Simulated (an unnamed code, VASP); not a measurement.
# Cross-check of AlCu between VASP and the unnamed code, part 2 of 2

Aim: how closely do two programs agree when they are given the same cell, functional and k mesh? The cell is taken from a series of runs on this material, whose earlier steps may have relaxed, scaled, displaced or heated it; both programs get it as it stands.

VASP 6.6.1 and the unnamed code.

So far: Starting point; VASP: relaxation of cell and atoms, PBEsol.

## Step 3: unnamed code: relaxation of cell and atoms, PBEsol

Level of this step: the unnamed code beside VASP: Kohn-Sham DFT, plane waves, PBEsol (unnamed code).

The unnamed code runs on its default PAW (the set named soft_2) files.

The same cell, functional, mesh and smearing now go to the unnamed code, which takes its cutoff from its data sets.

File input.yaml:

```yaml
crystal:
  lattice:
    - [-2.9551046821, 0.0, 0.0]
    - [0.0, -2.9551046821, -2.9551046821]
    - [0.0, -2.9551046821, 2.9551046821]
  atoms:
    - { symbol: Al, position: [0.0, 0.5045324799, 0.52410354] }
    - { symbol: Al, position: [0.0, 0.9954675201, -0.02410354] }
    - { symbol: Cu, position: [0.5, 0.0061908398, 0.4670773706] }
    - { symbol: Cu, position: [0.5, 0.4938091602, 0.0329226294] }
kpoints:
  mp_grid: { grid: [14, 10, 10] }
hamiltonian:
  xc: pbesol
scf:
  occupations: { method: methfessel_paxton, width: 0.15 }
output:
  forces: true
  stress: true
  eigenvalues: true
  write_density: true
  write_potential: true
  elf: true
  volumetric_format: npy
relax:
  adjacent_minimum: "off"
  f_tol: 0.002
  max_steps: 120
  cell: { stress_tol: 0.03 }
```

Run with:

```sh
$ dft run input.yaml --threads 4 --pin off --max-ram 7168MiB --backend cpu --events-out ev --progress --plain --runs-dir out
```

Numbers of over 12 decimals in the logs are rounded to 6 here.

Output:

```text
Engine: dft, x86_64-unknown-linux-gnu
Pseudopotentials: kind: paw
Pseudopotential: Al, paw, valence charge 3, recommended cutoff 420 eV (normal), Al.paw
Pseudopotential: Cu, paw, valence charge 19, recommended cutoff 420 eV (normal), Cu.paw
Functional definition: PBEsol
  exchange = pbesol_x
  correlation = pbesol_c
Crystal: 4 atoms, lattice volume = 51.612 Å³
Basis set: ecut = 420 eV, 985 PW (Γ), exchange–correlation on 40×60×60 points (8 copies of the dense FFT grid, shifted against one another)
Bands: 27, of which v1, the nominal top of the filled ones, is band 22 counted from 1 (21 counted from 0)
Symmetry: 4 space group operations
Space group: P2/m (ITA 10), of the structure as read, at distance tolerance 3.7e-5 Å
k-points: 416 of 1400
Non-local potential: Al, projectors of the file, l = 0: 2, l = 1: 2, l = 2: 1
Non-local potential: Cu, projectors of the file, l = 0: 3, l = 1: 2, l = 2: 3, l = 3: 1
PAW form: soft (Blöchl's): semilocal exchange-correlation on the pseudo side does not see the compensation charge
PAW frozen core: Al, regenerated for the run's functional, and the local potential with it (the file was generated under x = pbe(κ = 0.804, μ = 0.219515), c = pbe(β = 0.066725))
PAW frozen core: Cu, regenerated for the run's functional, and the local potential with it (the file was generated under x = pbe(κ = 0.804, μ = 0.219515), c = pbe(β = 0.066725))
PAW one-centre angular grid: Al, 110 points (default); XC on 64 Gauss nodes
PAW one-centre angular grid: Cu, 590 points (default); XC on 64 Gauss nodes
Initial density: superposition of atomic densities (neutral atoms: chi_scale 0, normalization atom), corrected by the library's trained network
Initial wavefunctions: pseudopotential atomic-orbital guess
Functional: x = pbesol(κ = 0.804, μ = 0.123457), c = pbesol(β = 0.046)
SCF iter   1: F=—  HF=-14227.290849 eV  |F-HF|=—  |Δ(HF+E_count)|=         —  Δρ=1.74e-2  dr2=8.01e-2  ethr=1.77e-3  ⟨swp⟩=5.3  Hψ=47238  notcnv=0
preconditioner: auto → Kerker (q_TF=auto, 2.657 Å⁻¹)  [metal: Δε(μ)=0.020 eV  Ē_g=8.035 eV  σ=0.150 eV  W_gap=0.11  n_scr=18 (ndim 8)  ℏωp=27.4 eV  f_vac=0.000  D(μ)=1.56/eV (n_scr^D=10)]
SCF iter   2: F=—  HF=-14227.276012 eV  |F-HF|=—  |Δ(HF+E_count)|=   1.48e-2  S|Δr|=    0.00e0  Δρ=1.47e-3  dr2=8.91e-4  ethr=1.82e-4  ⟨swp⟩=2.0  Hψ=20649  notcnv=0  defer=121
SCF iter   3: F=—  HF=-14227.274902 eV  |F-HF|=—  |Δ(HF+E_count)|=   1.11e-3  S|Δr|=    0.00e0  Δρ=2.12e-3  dr2=1.31e-3  ethr=2.02e-6  ⟨swp⟩=2.0  Hψ=19696  notcnv=0  defer=121
SCF iter   4: F=—  HF=-14227.274524 eV  |F-HF|=—  |Δ(HF+E_count)|=   3.77e-4  S|Δr|=    0.00e0  Δρ=7.49e-4  dr2=1.78e-4  ethr=2.02e-6  ⟨swp⟩=2.3  Hψ=16404  notcnv=0  defer=121
SCF iter   5: F=—  HF=-14227.274476 eV  |F-HF|=—  |Δ(HF+E_count)|=   4.82e-5  S|Δr|=    0.00e0  Δρ=2.02e-4  dr2=1.61e-5  ethr=4.05e-7  ⟨swp⟩=2.1  Hψ=16835  notcnv=0  defer=121
SCF iter   6: F=—  HF=-14227.274441 eV  |F-HF|=—  |Δ(HF+E_count)|=   3.57e-5  S|Δr|=    0.00e0  Δρ=2.93e-5  dr2=5.29e-7  ethr=3.66e-8  ⟨swp⟩=2.3  Hψ=15859  notcnv=0  defer=121
SCF iter   7: F=-14227.274440 eV  HF=-14227.274440 eV  |F-HF|=8.13e-9  |Δ(HF+E_count)|=   3.33e-7  S|Δr|=    0.00e0  Δρ=3.48e-6  dr2=7.80e-9  ethr=2.27e-10  ⟨swp⟩=9.5  Hψ=76195  notcnv=0
SCF 1 converged in 7 iterations: F = -14227.274440 eV  dr2 = 7.80e-9
  greatest PAW one-centre occupation: 1.000 electrons in one spin orbital (limit 2), on the Cu atom at site 3 (counted from 0), in its partial waves of l = 0
relax step   1: F+E_penalty+E_count = -14227.27444021 eV  Δ(F+E_penalty+E_count) = +0.000e0 eV  max|allowed force component| = 3.356e-2 eV/Å  Δτ_max = 0.0000 Å  P = +0.428 GPa  Ω = 51.612 Å³  (7 SCF iters, dr2 threshold 1.00e-7 eV, accepted)
[...]
relax step   9: F+E_penalty+E_count = -14227.41155375 eV  Δ(F+E_penalty+E_count) = -1.498e-3 eV  max|allowed force component| = 1.744e-4 eV/Å  Δτ_max = 0.0000 Å  P = +0.065 GPa  Ω = 51.749 Å³  stress off target by 1.62e-1 GPa  SCF on the basis re-selected at this cell (its energy is not comparable with the rows above)  (7 SCF iters)
[...]
relax step  10: F+E_penalty+E_count = -14227.41156610 eV  Δ(F+E_penalty+E_count) = -1.235e-5 eV  max|allowed force component| = 1.265e-4 eV/Å  Δτ_max = 0.0004 Å  P = +0.006 GPa  Ω = 51.774 Å³  energy of the carried Pulay correction = -1.126e-5 eV  (4 SCF iters, dr2 threshold 6.53e-8 eV, accepted)
[...]
relax step  11: F+E_penalty+E_count = -14227.41157466 eV  Δ(F+E_penalty+E_count) = -8.553e-6 eV  max|allowed force component| = 1.170e-4 eV/Å  Δτ_max = 0.0000 Å  P = +0.005 GPa  Ω = 51.774 Å³  stress off target by 7.48e-3 GPa  SCF on the basis re-selected at this cell (its energy is not comparable with the rows above)  (6 SCF iters)
basis re-selected at this cell: Δ(F+E_penalty+E_count) = -8.553e-6 eV, ΔP = -0.000 GPa vs the last step (what re-selecting the basis moved, of the pressure what is left beyond the Pulay correction that the steps carried, after the strain that the cell walked since its last selection, with what the two solves' SCF thresholds leave and, on support functions, any second-order correction that the steps lacked; it is no m [...]
SCF converged after 6 iterations
Stability not checked: this state was not tested for a lower state beside it, because cold or Methfessel-Paxton smearing, or corrected tetrahedra, fill the levels in a way that the test cannot read (fill_not_monotonic; see scf.lower_state_search)
Free energy (F): -14227.411575 eV
Harris-Foulkes:  -14227.411575 eV  (|F-HF|=7.28e-12)
Internal energy: -14227.411968 eV  (E = F + TS)
E sigma→0 (E₀):  -14227.411673 eV
Entropy (-TS):   0.000394 eV (0.098 meV/atom)
Fermi energy:    13.443057 eV
--- Per-component energies (eV) ---
  E_band       = -843.344492
  E_kinetic    = 649.925510
  E_local      = -10521.378179  (includes V_loc(G=0)·N_el)
  E_nonlocal   = 797.544785
  E_hartree    = 4710.634385
  E_xc         = -259.770332
  E_vxc        = -292.969541  (∫ρ·V_xc dr)
  E_paw        = -4157.574196  (= ΣΔE_a)
  E_vpaw       = -897.736151  (= ΣTr[D̂ρ^β])
  E_aug_tail   = 0.000535  (compensation charges beyond the density's cutoff)
  E_ewald      = -5447.245160
  E_core_change = 0.450682  (= ΣΔE_core)
  E_smearing   = 0.000394  (= −TS)
  E_closure    = 0.000000  (closes the sum)
  Σ components = -14227.411575   (vs F -14227.411575, Δ=0.00e0)
--- Forces (eV/Å), atoms counted from 1 ---
  atom   1  Al     0.00000000    -0.00011695     0.00008301
  atom   2  Al    -0.00000000     0.00011695    -0.00008301
  atom   3  Cu    -0.00000000     0.00002773    -0.00001648
  atom   4  Cu     0.00000000    -0.00002773     0.00001648
  max |Σ_I F_I| component: 1.36e-20 eV/Å
--- Stress (GPa, compression-positive) ---
        0.003124       0.000000       0.000000
        0.000000       0.006569      -0.000989
        0.000000      -0.000989       0.006413
  P = ⅓ Tr σ = 0.0054 GPa (0.054 kbar)
--- Band table (eV; the first three rows and the last of 416) ---
  k-point 0: bands = [... 18 lower, 9.7809, 9.8613, 10.1492, 11.4661, 12.9215, 16.7061, 17.0883, 18.7770, ... 1 higher]
  k-point 1: bands = [... 18 lower, 9.8584, 9.9493, 10.0069, 12.0323, 13.0004, 16.1213, 16.6483, 19.4725, ... 1 higher]
  k-point 2: bands = [... 18 lower, 9.7589, 9.8506, 10.4565, 12.6573, 13.6389, 15.1351, 15.9443, 20.7854, ... 1 higher]
  k-point 415: bands = [... 18 lower, 10.3913, 10.3913, 10.5764, 10.5764, 13.1457, 13.1457, 13.7798, 13.7799, ... 1 higher]
--- Relaxed structure (9 steps of the walk, 8 accepted, 2 SCFs on fresh bases) ---
  F+E_penalty+E_count = -14227.41157466 eV   max|allowed force component| = 1.170e-4 eV/Å   (the final SCF, on the basis selected at the relaxed cell)
  cell:  # Å, volume = 51.7737 Å³
    - [-2.728502, 0.0, 0.0]
    - [0.0, -3.016278, -3.016282]
    - [0.0, -3.145450, 3.145454]
  atoms:
    - { symbol: Al, position: [0.0, 0.499999, 0.552779] }
    - { symbol: Al, position: [0.0, 1.000001, -0.052779] }
    - { symbol: Cu, position: [0.500000, -5.463002868966171e-7, 0.434049] }
    - { symbol: Cu, position: [0.500000, 0.500001, 0.065951] }
```

Elapsed: 1.9 min, on 4 threads of Intel Xeon 6975P-C (Granite Rapids), shared host.

## Step 4: Differences

Known differences besides the potentials themselves: the data sets hold 44 valence electrons in the unnamed code (on its default PAW (the set named soft_2) files) and 28 in VASP; the cutoff is 420 eV in the unnamed code and 600 eV in VASP; the unnamed code makes its cores anew for this functional, VASP keeps those of its PBE data sets; the unnamed code adds a Pulay correction to the stress that steers its cell, VASP none. Total energies have different zeros and are not compared.

The two programs side by side:

```tsv
quantity	unnamed code	VASP	difference
volume (Å³)	51.77	51.97	-0.38 %
edge a after relaxation, in the typed setting (Å)	2.728	2.729	-0.01 %
edge b after relaxation, in the typed setting (Å)	4.266	4.274	-0.20 %
edge c after relaxation, in the typed setting (Å)	4.448	4.455	-0.16 %
```

## Step 5: Outcome

- difference in volume (relaxation of cell and atoms, PBEsol): -0.38 %

**Reading.** The difference in volume is -0.38 % (relaxation of cell and atoms, PBEsol), within the 1.2 % picked in this series as the mark of a large difference, as far as the stopping tolerances let one tell. The data sets hold unlike numbers of valence electrons (44 in the unnamed code and 28 in VASP), so part of the differences may come from the potentials. Such differences can come from data sets, numerical settings and the points named under the comparisons, not from the functional's error against experiment.

[Lines on the potential files, build, host, timing and source positions are cut from VASP's logs without a mark.]

[Logs are printed without paths, hosts, clocks, repeated set-up lines and the standing remarks that a program may print on its own settings, such as how far it seeks lower states.]

[Hosts, paths, dates, database ids (printed as entryN), source tags and the programs' standing remarks are cut or masked in the printed files.]

[VASP runs that did not converge can be left out without a line of their own.]
